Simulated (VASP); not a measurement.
# ZnCu2SnSe4: molecular dynamics

Aim: follow ZnCu2SnSe4 in time and read averages from the run. The start is a computed cell from the Materials Project.

Method: r2SCAN, no spin polarisation; plane waves and PAW (Sn, Se, Zn, Cu), in VASP 6.6.1.

## 1. The starting structure

The structure is tetragonal, space group I-4 (No. 82). The conventional cell has a = 5.771 Å, b = 5.771 Å, c = 11.480 Å, α = 90.00°, β = 90.00°, γ = 90.00°. Nearest to Sn lie 4 Se at 2.62 Å. Nearest to Se lie 2 Cu at 2.44 Å and 1 Zn at 2.49 Å and 1 Sn at 2.62 Å. Nearest to Zn lie 4 Se at 2.49 Å. Cu has 4 Se at 2.44 Å nearest. Cu has 4 Se at 2.44 Å nearest. Farther neighbours and most contacts between anions are not listed.

Structure file:

```xyz
8
Lattice="-2.8856 2.8856 5.7398 2.8856 -2.8856 5.7398 2.8856 2.8856 -5.7398" Properties=species:S:1:pos:R:3 pbc="T T T"
Sn    0.0000    0.0000    5.7398
Se    4.3846    1.3475    1.4921
Se   -1.4990    1.5381    7.2320
Se    1.3475    1.3866   -1.4921
Se    1.5381    1.4990    4.2477
Zn    0.0000    2.8856    2.8699
Cu    0.0000    0.0000    0.0000
Cu    2.8856    0.0000    2.8699
```

## 2. Relax the host

The later steps need the crystal at this functional's own lattice; a raised cutoff keeps the stress reliable while the cell changes.

INCAR reads:

```
SYSTEM = ZnCu2SnSe4
PREC = Accurate
ENCUT = 390
EDIFF = 1E-06
NELM = 120
ISMEAR = 0
SIGMA = 0.1
LREAL = .FALSE.
ALGO = Normal
METAGGA = R2SCAN
LASPH = .TRUE.
NBANDS = 39
LORBIT = 11
LWAVE = .FALSE.
LCHARG = .FALSE.
KPAR = 4
IBRION = 2
NSW = 40
ISIF = 3
EDIFFG = -0.02
POTIM = 0.4
```

POSCAR reads:

```
ZnCu2SnSe4
1.0
   -2.8856370000      2.8856370000      5.7398310000
    2.8856370000     -2.8856370000      5.7398310000
    2.8856370000      2.8856370000     -5.7398310000
Sn Se Zn Cu
1 4 1 2
Direct
    0.5000000000      0.5000000000      0.0000000000
    0.3634660000      0.8897130000      0.9932200000
    0.8964930000      0.3702460000      0.0067800000
    0.1102870000      0.1035070000      0.4737530000
    0.6297540000      0.6365340000      0.5262470000
    0.7500000000      0.2500000000      0.5000000000
    0.0000000000      0.0000000000      0.0000000000
    0.2500000000      0.7500000000      0.5000000000
```

KPOINTS reads:

```
Automatic mesh
0
Gamma
5 5 5
0 0 0
```

Potentials, in the order of the species: Sn, Se, Zn and Cu (PBE family, release 64).

The run is started by

```bash
$ mpirun -np 4 vasp_std
```

The program printed:

```text
[banner, memory and clock lines left out]
running    4 mpi-ranks, on    1 nodes
 distrk:  each k-point on    1 cores,    4 groups
 distr:  one band on    1 cores,    1 groups

 POSCAR found type information on POSCAR SnSeZnCu
 POSCAR found :  4 types and       8 ions
|                                                                             |
|               ----> ADVICE to this user running VASP <----                  |
|                                                                             |
|     You enforced a specific xc type in the INCAR file but a different       |
|     [... a line on the potential file left out ...]
|     I HOPE YOU KNOW WHAT YOU ARE DOING!                                     |
|                                                                             |

 LDA part: xc-table for (None), standard interpolation
 POSCAR, INCAR and KPOINTS ok, starting setup
 FFT: planning ... GRIDC
 FFT: planning ... GRID_SOFT
 FFT: planning ... GRID
 WAVECAR not read
 entering main loop
       N       E                     dE             d eps       ncg     rms          rms(c)
DAV:   1     0.375998337974E+03    0.37600E+03   -0.22213E+04  1638   0.138E+03
DAV:   2    -0.665987197929E+02   -0.44260E+03   -0.42469E+03  1673   0.347E+02
DAV:   3    -0.124692804419E+03   -0.58094E+02   -0.56319E+02  2212   0.144E+02
DAV:   4    -0.127806385302E+03   -0.31136E+01   -0.30846E+01  2175   0.333E+01
DAV:   5    -0.127915562544E+03   -0.10918E+00   -0.10908E+00  2061   0.595E+00    0.121E+01
DAV:   6    -0.118390951777E+03    0.95246E+01   -0.41023E+01  2120   0.111E+02    0.107E+01
DAV:   7    -0.116259167570E+03    0.21318E+01   -0.82192E+00  2268   0.752E+01    0.563E+00
DAV:   8    -0.116469209392E+03   -0.21004E+00   -0.45802E+00  2582   0.369E+01    0.362E+00
DAV:   9    -0.116334449419E+03    0.13476E+00   -0.12814E+00  2308   0.209E+01    0.545E-01
DAV:  10    -0.116340313980E+03   -0.58646E-02   -0.64952E-02  2655   0.424E+00    0.230E-01
DAV:  11    -0.116341670519E+03   -0.13565E-02   -0.99801E-03  2437   0.209E+00    0.173E-01
DAV:  12    -0.116341763740E+03   -0.93221E-04   -0.17825E-03  2262   0.148E+00    0.897E-02
DAV:  13    -0.116341890733E+03   -0.12699E-03   -0.12655E-03  2439   0.696E-01    0.442E-02
DAV:  14    -0.116341870237E+03    0.20495E-04   -0.20334E-04  2533   0.265E-01    0.223E-02
DAV:  15    -0.116341866607E+03    0.36300E-05   -0.43176E-05  2444   0.116E-01    0.855E-03
DAV:  16    -0.116341865929E+03    0.67878E-06   -0.13561E-05  1806   0.638E-02    0.297E-03
DAV:  17    -0.116341865843E+03    0.85640E-07   -0.22738E-06  1312   0.292E-02
   1 F= -.11634187E+03 E0= -.11634108E+03  d E =-.116342E+03
 curvature:   0.00 expect dE= 0.000E+00 dE for cont linesearch  0.000E+00
 trial: gam= 0.00000 g(F)=  0.148E-02 g(S)=  0.102E+00 ort = 0.000E+00 (trialstep = 0.100E+01)
 search vector abs. value=  0.103E+00
 bond charge predicted
       N       E                     dE             d eps       ncg     rms          rms(c)
DAV:   1    -0.117545406417E+03   -0.12035E+01   -0.18322E+01  1932   0.678E+01    0.931E+00
DAV:   2    -0.117360386672E+03    0.18502E+00   -0.17245E+01  1940   0.816E+01    0.540E+00
DAV:   3    -0.116402750442E+03    0.95764E+00   -0.36875E+00  2093   0.594E+01    0.172E+00
DAV:   4    -0.116419764737E+03   -0.17014E-01   -0.94592E-01  2569   0.105E+01    0.151E+00
DAV:   5    -0.116395056598E+03    0.24708E-01   -0.20102E-01  2348   0.848E+00    0.435E-01
DAV:   6    -0.116393727304E+03    0.13293E-02   -0.14438E-02  2205   0.238E+00    0.259E-01
DAV:   7    -0.116393510768E+03    0.21654E-03   -0.36022E-03  2710   0.144E+00    0.717E-02
DAV:   8    -0.116393520386E+03   -0.96180E-05   -0.95132E-04  2429   0.821E-01    0.416E-02
DAV:   9    -0.116393517454E+03    0.29318E-05   -0.20557E-04  2343   0.311E-01    0.158E-02
DAV:  10    -0.116393517166E+03    0.28813E-06   -0.37624E-05  2486   0.123E-01    0.547E-03
DAV:  11    -0.116393517120E+03    0.45939E-07   -0.33754E-06  1644   0.229E-02
   2 F= -.11639352E+03 E0= -.11639302E+03  d E =-.516513E-01
 trial-energy change:   -0.051651  1 .order   -0.048991   -0.103468    0.005486
 step:   0.9558(harm=  0.9496)  dis= 0.00278  next Energy=  -116.393638 (dE=-0.518E-01)
 bond charge predicted
       N       E                     dE             d eps       ncg     rms          rms(c)
DAV:   1    -0.116395731526E+03   -0.22144E-02   -0.36181E-02  1932   0.308E+00    0.370E-01
DAV:   2    -0.116394727207E+03    0.10043E-02   -0.23193E-02  1932   0.339E+00    0.190E-01
DAV:   3    -0.116393738597E+03    0.98861E-03   -0.61284E-03  2134   0.180E+00    0.898E-02
DAV:   4    -0.116393655290E+03    0.83307E-04   -0.25495E-04  2302   0.152E-01    0.430E-02
DAV:   5    -0.116393627680E+03    0.27611E-04   -0.49307E-05  2437   0.128E-01    0.180E-02
DAV:   6    -0.116393625733E+03    0.19465E-05   -0.90423E-06  2234   0.592E-02    0.797E-03
DAV:   7    -0.116393625165E+03    0.56798E-06   -0.33620E-06  1478   0.697E-02
   3 F= -.11639363E+03 E0= -.11639311E+03  d E =-.517593E-01
 curvature:  -0.47 expect dE=-0.642E-04 dE for cont linesearch -0.369E-05
 ZBRENT: interpolating
 opt :   0.9367  next Energy=  -116.393629 (dE=-0.518E-01)
 bond charge predicted
       N       E                     dE             d eps       ncg     rms          rms(c)
DAV:   1    -0.116394003191E+03   -0.37746E-03   -0.67895E-03  1932   0.134E+00    0.161E-01
DAV:   2    -0.116393822101E+03    0.18109E-03   -0.44405E-03  1932   0.148E+00    0.835E-02
DAV:   3    -0.116393620646E+03    0.20145E-03   -0.11708E-03  2133   0.792E-01    0.382E-02
DAV:   4    -0.116393606439E+03    0.14207E-04   -0.48440E-05  2228   0.626E-02    0.186E-02
DAV:   5    -0.116393600654E+03    0.57859E-05   -0.99069E-06  2180   0.577E-02    0.764E-03
DAV:   6    -0.116393600016E+03    0.63723E-06   -0.10527E-06   961   0.279E-02
   4 F= -.11639360E+03 E0= -.11639308E+03  d E =-.517342E-01
 curvature:  -0.47 expect dE=-0.743E-04 dE for cont linesearch -0.154E-04
 ZBRENT: accuracy reached
 trial: gam=-0.01623 g(F)=  0.922E-04 g(S)=  0.646E-04 ort = 0.184E-02 (trialstep = 0.987E+00)
 search vector abs. value=  0.124E-03
 bond charge predicted
       N       E                     dE             d eps       ncg     rms          rms(c)
DAV:   1    -0.116393700273E+03   -0.99620E-04   -0.44200E-03  1638   0.347E-01    0.510E-02
DAV:   2    -0.116393709216E+03   -0.89432E-05   -0.35533E-04  2326   0.164E-01    0.278E-02
DAV:   3    -0.116393700799E+03    0.84170E-05   -0.39528E-05  2270   0.132E-01    0.183E-02
DAV:   4    -0.116393691761E+03    0.90387E-05   -0.15629E-05  1755   0.917E-02    0.688E-03
DAV:   5    -0.116393690332E+03    0.14282E-05   -0.26223E-06  1357   0.386E-02    0.164E-03
DAV:   6    -0.116393690523E+03   -0.19032E-06   -0.85630E-07   966   0.242E-02
   5 F= -.11639369E+03 E0= -.11639317E+03  d E =-.905065E-04
 trial-energy change:   -0.000091  1 .order   -0.000110   -0.000125   -0.000094
 step:   3.9389(harm=  3.9389)  dis= 0.00262  next Energy=  -116.393850 (dE=-0.250E-03)
 reached required accuracy - stopping structural energy minimisation
```

Wall time 5.8 min (4 MPI ranks of Intel Xeon 6975P-C (Granite Rapids), shared host); peak memory 1.8 GiB.

Lines that name or quote the potential files are left out of all logs, and their timing lines are given in words.

Parts of OUTCAR (step 2):

```text
ion  position               nearest neighbor table
   1  0.500  0.500  0.000-   5 2.62   2 2.62   3 2.62   4 2.62
   2  0.363  0.890  0.993-   8 2.44   7 2.44   6 2.49   1 2.62
   3  0.896  0.370  0.007-   8 2.44   7 2.44   6 2.49   1 2.62
   4  0.110  0.104  0.474-   8 2.44   7 2.44   6 2.49   1 2.62
   5  0.630  0.637  0.526-   8 2.44   7 2.44   6 2.49   1 2.62
   6  0.750  0.250  0.500-   3 2.49   4 2.49   5 2.49   2 2.49
   7  0.000  0.000  0.000-   2 2.44   3 2.44   4 2.44   5 2.44
   8  0.250  0.750  0.500-   2 2.44   4 2.44   5 2.44   3 2.44

  LATTYP: Found a body centered tetragonal cell.
 ALAT       =     5.7712740000
 C/A-ratio  =     1.9891036191

 Subroutine GETGRP returns: Found  4 space group operations
 (whereof  4 operations were pure point group operations)

The static configuration has the point symmetry S_4 .

 Found     21 irreducible k-points:

   k-points           NKPTS =     21   k-points in BZ     NKDIM =     21   number of bands    NBANDS=     39

   dimension x,y,z NGX =    48 NGY =   48 NGZ =   48
   dimension x,y,z NGXF=    96 NGYF=   96 NGZF=   96

   ENCUT  =  390.0 eV  28.66 Ry    5.35 a.u.  11.34 11.34 11.34*2*pi/ulx,y,z

   NELECT =      62.0000    total number of electrons

 k-points in reciprocal lattice and weights: Automatic mesh
   0.00000000  0.00000000  0.00000000       0.008
   0.20000000 -0.00000000  0.00000000       0.064
   0.40000000  0.00000000 -0.00000000       0.064
   0.20000000  0.20000000  0.00000000       0.064
   0.40000000  0.20000000  0.00000000       0.064
  -0.40000000 -0.20000000 -0.40000000       0.064
  -0.40000000  0.20000000  0.00000000       0.064
   0.40000000 -0.20000000 -0.20000000       0.064
  -0.20000000  0.20000000  0.00000000       0.032
[...]
-0.40000000  0.40000000  0.40000000       0.032
  -0.40000000 -0.40000000  0.40000000       0.016

 average (electrostatic) potential at core
       1 -50.6037       2 -59.5612       3 -59.5612       4 -59.5612       5 -59.5612
       6 -41.5580       7 -72.4497       8 -72.4272

 E-fermi :   3.4629

 k-point     1 :       0.0000    0.0000    0.0000
  band No.  band energies     occupation
    ...
     28       1.8585      2.00000
     29       3.3532      1.87905
     30       3.3533      1.87885
     31       3.4035      1.59859
     32       3.4932      0.66776
     33       5.3234      0.00000
     34       6.0232      0.00000
     35       7.0903      0.00000
     36       7.0903      0.00000
     37       8.1548      0.00000
    ...

 k-point     2 :       0.2000   -0.0000    0.0000
  band No.  band energies     occupation
    ...
     27       1.8325      2.00000
     28       1.9612      2.00000
     29       2.4861      2.00000
     30       3.0155      2.00000
     31       3.2377      1.99855
     32       4.4332      0.00000
     33       5.9067      0.00000
     34       6.3387      0.00000
     35       6.8003      0.00000
     36       6.8940      0.00000
    ...

 k-point     3 :       0.4000    0.0000   -0.0000
  band No.  band energies     occupation
    ...
     27       1.9340      2.00000
     28       2.0999      2.00000
     29       2.2456      2.00000
     30       2.4261      2.00000
     31       2.9131      2.00000
     32       4.9054      0.00000
     33       6.4192      0.00000
     34       6.5248      0.00000
     35       7.2204      0.00000
     36       7.5168      0.00000
    ...

  Total       -0.0740654     -0.0740654      0.0150652     -0.0000138     -0.0000000      0.0000000
  in kB       -0.6435922     -0.6435922      0.1309094     -0.0001199     -0.0000000      0.0000000
  external PRESSURE =      -0.3854250 kB  Pullay stress =       0.0000000 kB

  energy-cutoff  :      390.00
  volume of cell :      184.38
      direct lattice vectors                 reciprocal lattice vectors
    -2.849797491  2.849796736  5.675802583    -0.000000023  0.175451087  0.088093268
     2.849797491 -2.849796736  5.675802583     0.175451087  0.000000023  0.088093268
     2.849796736  2.849797491 -5.675802583     0.175451063  0.175451110  0.000000000

 POSITION                                       TOTAL-FORCE (eV/Angst)
 -----------------------------------------------------------------------------------
      0.00000      0.00000      5.67580        -0.000000      0.000000      0.000000
      4.32687      1.33169      1.47409        -0.012380     -0.011952      0.002465
     -1.47707      1.51811      7.14990         0.012380      0.011952      0.002465
      1.33169      1.37272     -1.47409        -0.011952      0.012380     -0.002465
      1.51811      1.47707      4.20171         0.011952     -0.012380     -0.002465
     -0.00000      2.84980      2.83790        -0.000000      0.000000      0.000000
      0.00000      0.00000      0.00000        -0.000000      0.000000      0.000000
      2.84980      0.00000      2.83790        -0.000000      0.000000      0.000000
 -----------------------------------------------------------------------------------
    total drift:                                0.000386      0.000383      0.000765

  FREE ENERGIE OF THE ION-ELECTRON SYSTEM (eV)
  ---------------------------------------------------
  free  energy   TOTEN  =      -116.3936905227 eV

  energy  without entropy=     -116.3926442333  energy(sigma->0) =     -116.39316738

 reached required accuracy - stopping structural energy minimisation

 total charge
# of ion       s       p       d       tot
------------------------------------------
    1        1.323   1.531   0.253   3.106
    2        1.446   2.418   0.047   3.911
    3        1.446   2.418   0.047   3.911
    4        1.446   2.418   0.047   3.911
    5        1.446   2.418   0.047   3.911
    6        0.523   0.439   9.799  10.761
    7        0.365   0.349   9.290  10.004
    8        0.366   0.354   9.291  10.010
--------------------------------------------------
tot          8.360  12.345  28.820  49.525

[... 3 further parts left out ...]
```

CONTCAR:

```
ZnCu2SnSe4
   1.00000000000000
    -2.8497974913130668    2.8497967357286433    5.6758025831969174
     2.8497974913130668   -2.8497967357286433    5.6758025831969174
     2.8497967357286433    2.8497974913130664   -5.6758025831969174
  Sn              Se              Zn              Cu
     1     4     1     2
Direct
     0.5000000000000000    0.5000000000000000    0.0000000000000000
     0.3635034294051547    0.8890117945837641    0.9927995925412681
     0.8962122020424960    0.3707038368638865    0.0072004074587318
     0.1109882054162358    0.1037877979575040    0.4744916348213905
     0.6292961631361135    0.6364965705948453    0.5255083651786095
     0.7500000000000000    0.2500000000000000    0.5000000000000000
     0.0000000000000000    0.0000000000000000    0.0000000000000000
     0.2500000000000000    0.7500000000000000    0.5000000000000000
```

This run has no spin polarisation, although Cu can carry a moment. The gap is read on the k-mesh alone, so it is an upper bound where the band edges lie off the mesh. The gap is under twice the smearing width, so the edge states are partly filled and the run can't tell a small gap from a semimetal. The PAW data sets were made with PBE, which is usual practice but a small mismatch for other functionals. The data set Sn keeps the semicore shell frozen, which is cheaper and a little less accurate. The run keeps the 4 symmetry operations of its start, so it cannot find a distortion of lower symmetry.

Relaxation path:

```csv
step,energy less that of the first step (eV),largest force (eV/Å),pressure (GPa),volume (Å³)
1,0.0000,0.0980,-2.22,191.18
2,-0.0517,0.0263,0.12,183.93
3,-0.0518,0.0245,0.02,184.25
4,-0.0517,0.0244,-0.04,184.39
5,-0.0518,0.0174,-0.04,184.38
```

```
conventional cell, symmetrised  before   after  change
                         a (Å)   5.771   5.700  -1.2 %
                         b (Å)   5.771   5.700  -1.2 %
                         c (Å)  11.480  11.352  -1.1 %
              volume (Å³/atom)   23.90   23.05  -3.6 %
```

The relaxed structure:

```xyz
8
Lattice="-2.8498 2.8498 5.6758 2.8498 -2.8498 5.6758 2.8498 2.8498 -5.6758" Properties=species:S:1:pos:R:3 pbc="T T T"
Sn    0.0000    0.0000    5.6758
Se    4.3269    1.3317    1.4741
Se   -1.4771    1.5181    7.1499
Se    1.3317    1.3727   -1.4741
Se    1.5181    1.4771    4.2017
Zn    0.0000    2.8498    2.8379
Cu    0.0000    0.0000    0.0000
Cu    2.8498    0.0000    2.8379
```

Numbers from this step:

```yaml
electronic_cycles: 47
electrons: 62
free_energy_toten: -116.3937 eV
energy_at_zero_smearing: -116.3932 eV
fermi_energy: 3.463 eV
metallic: no
gap_on_the_k_mesh: 0.08970 eV
least_direct_gap_on_the_k_mesh: 0.08970 eV
```

The run ended after 5 ionic steps, 0.052 eV below its first step, once forces and stress met EDIFFG = -0.02.

(Part 1 of 3 ends here.)

[Lines on the potential files, build, host, timing and source positions are cut from VASP's logs without a mark.]

[Logs are printed without paths, hosts, clocks, repeated set-up lines and the standing remarks that a program may print on its own settings, such as how far it seeks lower states.]

[Hosts, paths, dates, database ids (printed as entryN), source tags and the programs' standing remarks are cut or masked in the printed files.]

[Runs that stopped without an error message from VASP are left out.]
